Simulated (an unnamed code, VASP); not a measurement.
## Cross-check of MgB2 between VASP and the unnamed code

One calculation is typed for both programs; each brings its own data sets. How far apart do they land? The cell is taken from a series of runs on this material, whose earlier steps may have relaxed, scaled, displaced or heated it; both programs get it as it stands.

Method: plane waves, with VASP 6.6.1 beside it; PBEsol, in the unnamed code.

### 1. Set-up

The structure is hexagonal, space group P6/mmm (No. 191). Conventional cell: a = 3.079 Å, b = 3.079 Å, c = 3.514 Å, α = 90.00°, β = 90.00°, γ = 120.00°. Nearest to Mg lie 12 B at 2.50 Å. Nearest to B lie 3 B at 1.78 Å and 6 Mg at 2.50 Å. Farther neighbours are not listed.

Coordinates:

```cif
data_structure
_symmetry_space_group_name_H-M 'P6/mmm'
_symmetry_Int_Tables_number 191
_cell_length_a 3.0785
_cell_length_b 3.0785
_cell_length_c 3.5139
_cell_angle_alpha 90.000
_cell_angle_beta 90.000
_cell_angle_gamma 120.000
_cell_volume 28.84
loop_
_atom_site_label
_atom_site_type_symbol
_atom_site_symmetry_multiplicity
_atom_site_Wyckoff_symbol
_atom_site_fract_x
_atom_site_fract_y
_atom_site_fract_z
_atom_site_occupancy
Mg1 Mg 1 a 0.00000 0.00000 0.00000 1
B1 B 2 d 0.33333 0.66667 0.50000 1
```

### 2. The unnamed code: relaxation of cell and atoms, PBEsol

The unnamed code runs on its default PAW (the set named soft_2) files.

The relaxed volume is the usual yardstick between codes: in a stiff, nearly cubic crystal its relative difference is about their pressure difference at one cell divided by the bulk modulus.

input.yaml

```yaml
crystal:
  lattice:
    - [3.0785362419, 0.0, 0.0]
    - [-1.5392681209, 2.6660905919, 0.0]
    - [0.0, 0.0, 3.5138705571]
  atoms:
    - { symbol: Mg, position: [0.0, 0.0, 0.0] }
    - { symbol: B, position: [0.3333333333, 0.6666666667, 0.5] }
    - { symbol: B, position: [0.6666666667, 0.3333333333, 0.5] }
kpoints:
  mp_grid: { grid: [12, 12, 8] }
hamiltonian:
  xc: pbesol
scf:
  occupations: { method: methfessel_paxton, width: 0.2 }
output:
  forces: true
  stress: true
  eigenvalues: true
relax:
  adjacent_minimum: "off"
  f_tol: 0.001
  max_steps: 60
  cell: { stress_tol: 0.01 }
```

Launch:

```bash
> dft run input.yaml --threads 4 --pin off --max-ram 16384MiB --backend cpu --events-out ev --progress --plain --runs-dir out
```

Numbers of over 12 decimals in the logs are rounded to 6 here.

Output:

```text
Engine: dft, aarch64-unknown-linux-gnu
Pseudopotentials: kind: paw
Pseudopotential: Mg, paw, valence charge 10, recommended cutoff 420 eV (normal), Mg.paw
Pseudopotential: B, paw, valence charge 3, recommended cutoff 420 eV (normal), B.paw
Functional definition: PBEsol
  exchange = pbesol_x
  correlation = pbesol_c
Crystal: 3 atoms, lattice volume = 28.841 Å³
Basis set: ecut = 420 eV, 563 PW (Γ), exchange–correlation on 48×48×48 points (8 copies of the dense FFT grid, shifted against one another)
Bands: 12, of which v1, the nominal top of the filled ones, is band 8 counted from 1 (7 counted from 0)
Symmetry: 24 space group operations
Space group: P6/mmm (ITA 191), of the structure as read, at distance tolerance 3.1e-5 Å
k-points: 95 of 1152
Non-local potential: Mg, projectors of the file, l = 0: 3, l = 1: 2, l = 2: 1
Non-local potential: B, projectors of the file, l = 0: 2, l = 1: 2, l = 2: 1
PAW form: soft (Blöchl's): semilocal exchange-correlation on the pseudo side does not see the compensation charge
PAW frozen core: Mg, regenerated for the run's functional, and the local potential with it (the file was generated under x = pbe(κ = 0.804, μ = 0.219515), c = pbe(β = 0.066725))
PAW frozen core: B, regenerated for the run's functional, and the local potential with it (the file was generated under x = pbe(κ = 0.804, μ = 0.219515), c = pbe(β = 0.066725))
PAW one-centre angular grid: Mg, 110 points (default); XC on 64 Gauss nodes
PAW one-centre angular grid: B, 110 points (default); XC on 64 Gauss nodes
Initial density: superposition of atomic densities (neutral atoms: chi_scale 0, normalization atom), corrected by the library's trained network
Initial wavefunctions: pseudopotential atomic-orbital guess
Functional: x = pbesol(κ = 0.804, μ = 0.123457), c = pbesol(β = 0.046)
SCF iter   1: F=—  HF=-2217.786730 eV  |F-HF|=—  |Δ(HF+E_count)|=         —  Δρ=3.71e-3  dr2=4.88e-3  ethr=1.77e-3  ⟨swp⟩=5.0  Hψ=5969  notcnv=0
preconditioner: auto → none  [metal: Δε(μ)=0.042 eV  Ē_g=11.158 eV  σ=0.200 eV  W_gap=0.17  n_scr=8 (ndim 8)  ℏωp=19.6 eV  f_vac=0.000  D(μ)=0.79/eV (n_scr^D=2)  sad-step TF]
SCF iter   2: F=—  HF=-2217.786154 eV  |F-HF|=—  |Δ(HF+E_count)|=   5.76e-4  S|Δr|=    0.00e0  Δρ=2.19e-3  dr2=1.85e-3  ethr=3.05e-5  ⟨swp⟩=1.7  Hψ=2086  notcnv=0
SCF iter   3: F=—  HF=-2217.785589 eV  |F-HF|=—  |Δ(HF+E_count)|=   5.65e-4  S|Δr|=    0.00e0  Δρ=3.49e-4  dr2=3.75e-5  ethr=1.16e-5  ⟨swp⟩=2.5  Hψ=1672  notcnv=0
SCF iter   4: F=—  HF=-2217.785592 eV  |F-HF|=—  |Δ(HF+E_count)|=   2.69e-6  S|Δr|=    0.00e0  Δρ=8.39e-5  dr2=3.47e-6  ethr=2.35e-7  ⟨swp⟩=2.0  Hψ=1771  notcnv=0
SCF iter   5: F=—  HF=-2217.785591 eV  |F-HF|=—  |Δ(HF+E_count)|=   1.09e-6  S|Δr|=    0.00e0  Δρ=2.07e-5  dr2=1.64e-7  ethr=2.17e-8  ⟨swp⟩=2.3  Hψ=1449  notcnv=0
SCF iter   6: F=-2217.785590 eV  HF=-2217.785590 eV  |F-HF|=1.28e-9  |Δ(HF+E_count)|=   5.88e-8  S|Δr|=    0.00e0  Δρ=2.19e-6  dr2=2.01e-9  ethr=6.25e-10  ⟨swp⟩=4.4  Hψ=3826  notcnv=0
SCF 1 converged in 6 iterations: F = -2217.785590 eV  dr2 = 2.01e-9
  greatest PAW one-centre occupation: 1.000 electrons in one spin orbital (limit 2), on the Mg atom at site 0 (counted from 0), in its partial waves of l = 0
relax step   1: F+E_penalty+E_count = -2217.78559046 eV  Δ(F+E_penalty+E_count) = +0.000e0 eV  max|allowed force component| = 8.943e-17 eV/Å  Δτ_max = 0.0000 Å  P = -2.139 GPa  Ω = 28.841 Å³  (6 SCF iters, dr2 threshold 1.00e-7 eV, accepted)
[...]
relax step   4: F+E_penalty+E_count = -2217.78903527 eV  Δ(F+E_penalty+E_count) = +3.777e-6 eV  max|allowed force component| = 2.159e-16 eV/Å  Δτ_max = 0.0000 Å  P = -0.000 GPa  Ω = 28.406 Å³  energy of the carried Pulay correction = +4.445e-4 eV  (2 SCF iters, dr2 threshold 1.12e-8 eV, accepted)
[...]
relax step   5: F+E_penalty+E_count = -2217.78862941 eV  Δ(F+E_penalty+E_count) = +4.059e-4 eV  max|allowed force component| = 1.110e-16 eV/Å  Δτ_max = 0.0000 Å  P = -0.016 GPa  Ω = 28.406 Å³  stress off target by 1.85e-2 GPa  SCF on the basis re-selected at this cell (its energy is not comparable with the rows above)  (5 SCF iters)
[...]
relax step   6: F+E_penalty+E_count = -2217.78863274 eV  Δ(F+E_penalty+E_count) = -3.335e-6 eV  max|allowed force component| = 3.392e-17 eV/Å  Δτ_max = 0.0000 Å  P = -0.000 GPa  Ω = 28.403 Å³  energy of the carried Pulay correction = +3.181e-6 eV  (3 SCF iters, dr2 threshold 8.56e-10 eV, accepted)
[...]
relax step   7: F+E_penalty+E_count = -2217.78862736 eV  Δ(F+E_penalty+E_count) = +5.386e-6 eV  max|allowed force component| = 5.551e-17 eV/Å  Δτ_max = 0.0000 Å  P = -0.000 GPa  Ω = 28.403 Å³  stress off target by 1.99e-4 GPa  SCF on the basis re-selected at this cell (its energy is not comparable with the rows above)  (4 SCF iters)
basis re-selected at this cell: Δ(F+E_penalty+E_count) = +5.386e-6 eV, ΔP = +0.000 GPa vs the last step (what re-selecting the basis moved, of the pressure what is left beyond the Pulay correction that the steps carried, after the strain that the cell walked since its last selection, with what the two solves' SCF thresholds leave and, on support functions, any second-order correction that the steps lacked; it is no m [...]
SCF converged after 4 iterations
Stability not checked: this state was not tested for a lower state beside it, because cold or Methfessel-Paxton smearing, or corrected tetrahedra, fill the levels in a way that the test cannot read (fill_not_monotonic; see scf.lower_state_search)
Free energy (F): -2217.788627 eV
Harris-Foulkes:  -2217.788627 eV  (|F-HF|=4.55e-13)
Internal energy: -2217.787998 eV  (E = F + TS)
E sigma→0 (E₀):  -2217.788470 eV
Entropy (-TS):   -0.000629 eV (-0.210 meV/atom)
Fermi energy:    9.429691 eV
--- Per-component energies (eV) ---
  E_band       = -288.381127
  E_kinetic    = 174.566637
  E_local      = -1511.205681  (includes V_loc(G=0)·N_el)
  E_nonlocal   = 118.758899
  E_hartree    = 537.639298
  E_xc         = -93.901879
  E_vxc        = -115.079681  (∫ρ·V_xc dr)
  E_paw        = -431.417966  (= ΣΔE_a)
  E_vpaw       = -30.699904  (= ΣTr[D̂ρ^β])
  E_aug_tail   = -0.000011  (compensation charges beyond the density's cutoff)
  E_ewald      = -1012.315580
  E_core_change = 0.088284  (= ΣΔE_core)
  E_smearing   = -0.000629  (= −TS)
  E_closure    = -0.000000  (closes the sum)
  Σ components = -2217.788627   (vs F -2217.788627, Δ=0.00e0)
--- Forces (eV/Å), atoms counted from 1 ---
  atom   1  Mg     0.00000000     0.00000000     0.00000000
  atom   2  B      0.00000000    -0.00000000     0.00000000
  atom   3  B      0.00000000     0.00000000    -0.00000000
  max |Σ_I F_I| component: 2.78e-17 eV/Å
--- Stress (GPa, compression-positive) ---
       -0.000199       0.000000      -0.000000
        0.000000      -0.000199       0.000000
        0.000000       0.000000      -0.000088
  P = ⅓ Tr σ = -0.0002 GPa (-0.002 kbar)
--- Band table (eV; the first three rows and the last of 95) ---
  k-point 0: bands = [... 4 lower, -3.1181, 6.4883, 9.7799, 9.7799, 11.1654, 15.7309, 15.7309, 17.6647]
  k-point 1: bands = [... 4 lower, -2.9786, 5.5008, 9.8341, 9.8341, 12.4739, 15.7763, 15.7763, 17.6263]
  k-point 2: bands = [... 4 lower, -2.5868, 3.8474, 9.9698, 9.9698, 15.0795, 15.8911, 15.8911, 17.5369]
  k-point 94: bands = [... 4 lower, 3.0464, 3.0464, 4.1446, 7.3457, 7.3457, 13.0267, 21.1232, 21.4888]
--- Relaxed structure (5 steps of the walk, 5 accepted, 2 SCFs on fresh bases) ---
  F+E_penalty+E_count = -2217.78862736 eV   max|allowed force component| = 5.551e-17 eV/Å   (the final SCF, on the basis selected at the relaxed cell)
  cell:  # Å, volume = 28.4026 Å³
    - [3.067508, -2.8764072915477695e-11, 0]
    - [-1.533754, 2.656540, 0]
    - [0, 0, 3.485426]
  atoms:
    - { symbol: Mg, position: [0, 0, 0] }
    - { symbol: B, position: [0.333333, 0.666667, 0.500000] }
    - { symbol: B, position: [0.666667, 0.333333, 0.500000] }
```

The job ended after 3.2 s (4 threads of Arm Neoverse V2, shared host; peak memory 0.33 GiB).

Reading the cycles: dr2 is the Hartree energy of the density residual (eV), the measure of convergence; HF is the Harris–Foulkes estimate of the energy, which meets the free energy F at convergence.

### 3. VASP: relaxation of cell and atoms, PBEsol

The same cell, functional, mesh and smearing now go to VASP, with its own data sets.

Lines of VASP's logs that name or quote its potential files are left out.

INCAR

```
PREC = Accurate
ENCUT = 600
EDIFF = 1E-6
ISMEAR = 1
SIGMA = 0.2
LREAL = F
LASPH = T
NELM = 80
ALGO = Fast
ISIF = 3
LWAVE = F
LCHARG = F
GGA = PS
IBRION = 2
NSW = 80
EDIFFG = -0.001
```

POSCAR

```
MgB2
1.0
    3.0785362419      0.0000000000      0.0000000000
   -1.5392681209      2.6660905919      0.0000000000
    0.0000000000      0.0000000000      3.5138705571
Mg B
1 2
Direct
    0.0000000000      0.0000000000      0.0000000000
    0.3333333333      0.6666666667      0.5000000000
    0.6666666667      0.3333333333      0.5000000000
```

KPOINTS

```
Automatic mesh
0
Gamma
  12 12 8
```

Potentials, in the order of the species: Mg and B (PBE family, release 64).

Launch:

```bash
> mpirun -np 1 vasp_std > vasp.out
```

Output:

```text
[banner, memory and clock lines left out]
POSCAR found type information on POSCAR MgB
 POSCAR found :  2 types and       3 ions
|                                                                             |
|                                                                             |
|     You enforced a specific xc type in the INCAR file but a different       |
|     [... a line on the potential file left out ...]
|     I HOPE YOU KNOW WHAT YOU ARE DOING!                                     |
|                                                                             |

 LDA part: xc-table for (Slater+PW92), standard interpolation
 POSCAR, INCAR and KPOINTS ok, starting setup
 FFT: planning ... GRIDC
 FFT: planning ... GRID_SOFT
 FFT: planning ... GRID
 WAVECAR not read
 entering main loop
N       E                     dE             d eps       ncg     rms          rms(c)
DAV:   1     0.687039811724E+01    0.68704E+01   -0.43168E+03  1584   0.953E+02
DAV:   2    -0.175248901576E+02   -0.24395E+02   -0.23511E+02  2264   0.118E+02
DAV:   3    -0.178184551897E+02   -0.29357E+00   -0.29288E+00  1984   0.158E+01
DAV:   4    -0.178189135839E+02   -0.45839E-03   -0.45838E-03  2320   0.554E-01
DAV:   5    -0.178189140198E+02   -0.43592E-06   -0.43585E-06  2024   0.106E-02    0.517E+00
RMM:   6    -0.164599428832E+02    0.13590E+01   -0.12862E+00  1520   0.670E+00    0.249E+00
RMM:   7    -0.162280751100E+02    0.23187E+00   -0.90690E-01  1520   0.557E+00    0.748E-01
RMM:   8    -0.162396646765E+02   -0.11590E-01   -0.12376E-01  1520   0.255E+00    0.520E-01
RMM:   9    -0.162216649666E+02    0.18000E-01   -0.22821E-02  1520   0.953E-01    0.112E-01
RMM:  10    -0.162214365722E+02    0.22839E-03   -0.73382E-03  1520   0.540E-01    0.633E-02
RMM:  11    -0.162212554227E+02    0.18115E-03   -0.88979E-04  1520   0.237E-01    0.104E-02
RMM:  12    -0.162212515296E+02    0.38931E-05   -0.34602E-05  1518   0.536E-02    0.338E-03
RMM:  13    -0.162212521688E+02   -0.63926E-06   -0.46608E-06  1333   0.165E-02
   1 F= -.16221252E+02 E0= -.16220904E+02  d E =-.162213E+02
[...]
2 F= -.16223940E+02 E0= -.16223631E+02  d E =-.268758E-02
[...]
3 F= -.16224177E+02 E0= -.16223859E+02  d E =-.292508E-02
[...]
4 F= -.16224429E+02 E0= -.16224214E+02  d E =-.251947E-03
[...]
5 F= -.16224452E+02 E0= -.16224282E+02  d E =-.275225E-03
       N       E                     dE             d eps       ncg     rms          rms(c)
DAV:   1    -0.162244528234E+02   -0.26052E-06   -0.65192E-06  2288   0.191E-02    0.147E-03
RMM:   2    -0.162244526897E+02    0.13366E-06   -0.16094E-07   783   0.301E-03
   6 F= -.16224453E+02 E0= -.16224278E+02  d E =-.275442E-03
[... lines that VASP prints between these steps are left out, but for these:]
 ZBRENT: interpolating
 reached required accuracy - stopping structural energy minimisation
```

From OUTCAR (step 3):

```text
 ion  position               nearest neighbor table
   1  0.000  0.000  0.000-   2 2.50   3 2.50   2 2.50   3 2.50   2 2.50   2 2.50   3 2.50   3 2.50
                             3 2.50   3 2.50   2 2.50   2 2.50
   2  0.333  0.667  0.500-   3 1.78   3 1.78   3 1.78   1 2.50   1 2.50   1 2.50   1 2.50   1 2.50
                             1 2.50
   3  0.667  0.333  0.500-   2 1.78   2 1.78   2 1.78   1 2.50   1 2.50   1 2.50   1 2.50   1 2.50
                             1 2.50

----------------------------------------------------------------------------------------

  volume of cell :      28.8406

  direct lattice vectors                    reciprocal lattice vectors
     3.078536242  0.000000000  0.000000000     0.324829699  0.187540514  0.000000000
    -1.539268121  2.666090592  0.000000000     0.000000000  0.375081028  0.000000000
     0.000000000  0.000000000  3.513870557     0.000000000  0.000000000  0.284586465

 Following reciprocal coordinates:
            Coordinates               Weight
  0.000000  0.000000  0.000000      1.000000
  0.083333  0.000000  0.000000      6.000000
  0.166667  0.000000  0.000000      6.000000
  0.250000  0.000000  0.000000      6.000000
  0.333333  0.000000  0.000000      6.000000
  0.416667  0.000000  0.000000      6.000000
  0.500000  0.000000  0.000000      3.000000
  0.083333  0.083333  0.000000      6.000000
  0.166667  0.083333  0.000000     12.000000
  0.250000  0.083333  0.000000     12.000000
  0.333333  0.083333  0.000000     12.000000
  0.416667  0.083333  0.000000     12.000000
  0.166667  0.166667  0.000000      6.000000
  0.250000  0.166667  0.000000     12.000000
  0.333333  0.166667  0.000000     12.000000
  0.416667  0.166667  0.000000      6.000000
  0.250000  0.250000  0.000000      6.000000
  0.333333  0.250000  0.000000     12.000000
  0.333333  0.333333  0.000000      2.000000
  0.000000  0.000000  0.125000      2.000000
  0.083333  0.000000  0.125000     12.000000
[...]
5       7.5612     -0.00000
      6      11.2372      0.00000
      7      13.5819      0.00000
      8      13.8672      0.00000

 k-point     4 :       0.2500    0.0000    0.0000
  band No.  band energies     occupation
      1      -6.0839      2.00000
      2       1.9420      2.00000
      3       3.4870      2.00000
      4       4.1348      2.00000
      5       8.0740     -0.00000
      6      10.7735      0.00000
      7      12.3007      0.00000
      8      14.7579      0.00000

 k-point     5 :       0.3333    0.0000    0.0000
  band No.  band energies     occupation
      1      -5.2523      2.00000
      2       0.2145      2.00000
      3       3.6018      2.00000
      4       4.2573      2.00000
      5       8.6737     -0.00000
      6      10.4718      0.00000
      7      10.6523      0.00000
      8      14.1807      0.00000

 k-point     6 :       0.4167    0.0000    0.0000
  band No.  band energies     occupation
      1      -4.2095      2.00000
      2      -1.3937      2.00000
      3       3.2650      2.00000
      4       5.1142      2.06851
      5       9.1010     -0.00000
      6       9.2117     -0.00000
      7      10.5691      0.00000
      8      13.2465      0.00000

 [... further k-points ...]

------------------------ aborting loop because EDIFF is reached ----------------------------------------

  FORCE on cell =-STRESS in cart. coord.  units (eV):
  Direction    XX          YY          ZZ          XY          YZ          ZX
  --------------------------------------------------------------------------------------
  augment     0.31577     0.31577     0.34682    -0.00000     0.00000     0.00000
  -------------------------------------------------------------------------------------
  Total       -0.0022080     -0.0022080      0.0011617     -0.0000000     -0.0000000      0.0000000
  in kB       -0.1245777     -0.1245777      0.0655473     -0.0000000     -0.0000000      0.0000000
  external PRESSURE =      -0.0612027 kB  Pullay stress =       0.0000000 kB

 VOLUME and BASIS-vectors are now :
 -----------------------------------------------------------------------------
  energy-cutoff  :      600.00
  volume of cell :       28.40
      direct lattice vectors                 reciprocal lattice vectors
     3.068180753 -0.000000000 -0.000000000     0.325926039  0.188173486 -0.000000000
    -1.534090376  2.657122475 -0.000000000     0.000000000  0.376346973 -0.000000000
    -0.000000000  0.000000000  3.483163801     0.000000000  0.000000000  0.287095313

 POSITION                                       TOTAL-FORCE (eV/Angst)
 -----------------------------------------------------------------------------------
      0.00000      0.00000      0.00000        -0.000000      0.000000      0.000000
     -0.00000      1.77141      1.74158        -0.000000      0.000000     -0.000000
      1.53409      0.88571      1.74158         0.000000     -0.000000      0.000000
 -----------------------------------------------------------------------------------
    total drift:                                0.000000      0.000000     -0.000000

  FREE ENERGIE OF THE ION-ELECTRON SYSTEM (eV)
  ---------------------------------------------------
  free  energy   TOTEN  =       -16.2244526897 eV

  energy  without entropy=      -16.2239294095  energy(sigma->0) =      -16.22427826

 reached required accuracy - stopping structural energy minimisation

[... 18 further parts left out ...]
```

CONTCAR:

```
MgB2
   1.00000000000000
     3.0681807528932166   -0.0000000000001954   -0.0000000000000000
    -1.5340903763969458    2.6571224753521849   -0.0000000000000000
    -0.0000000000000000    0.0000000000000000    3.4831638010978470
  Mg              B
     1     2
Direct
     0.0000000000000000    0.0000000000000000    0.0000000000000000
     0.3333333332999970    0.6666666667000030    0.5000000000000000
     0.6666666667000030    0.3333333332999970    0.5000000000000000
```

### 4. Side by side

Known differences besides the potentials themselves: the data sets hold 16 valence electrons in the unnamed code (on its default PAW (the set named soft_2) files) and 8 in VASP; the cutoff is 420 eV in the unnamed code and 600 eV in VASP; the unnamed code makes its cores anew for this functional, VASP keeps those of its PBE data sets; the unnamed code adds a Pulay correction to the stress that steers its cell, VASP none. Total energies have different zeros and are not compared.

Both answers:

```
                                         quantity  unnamed  VASP  difference
                                      volume (Å³)   28.40  28.40     +0.02 %
edge a after relaxation, in the typed setting (Å)   3.067  3.068     -0.02 %
edge c after relaxation, in the typed setting (Å)   3.485  3.483     +0.06 %
```

### 5. Summary of results

```
difference in edge c after relaxation, in the typed setting (relaxation of cell and atoms, PBEsol) : 0.063 %
```

In words: The difference in edge c after relaxation, in the typed setting is 0.063 % (relaxation of cell and atoms, PBEsol), within the 1.2 % picked in this series as the mark of a large difference, as far as the stopping tolerances let one tell. The data sets hold unlike numbers of valence electrons (16 in the unnamed code and 8 in VASP), so part of the differences may come from the potentials. How closely two codes agree says nothing of how well the functional describes the real material.

[Lines on the potential files, build, host, timing and source positions are cut from VASP's logs without a mark.]

[Logs are printed without paths, hosts, clocks, repeated set-up lines and the standing remarks that a program may print on its own settings, such as how far it seeks lower states.]

[Hosts, paths, dates, database ids (printed as entryN), source tags and the programs' standing remarks are cut or masked in the printed files.]

[VASP runs that did not converge can be left out without a line of their own.]
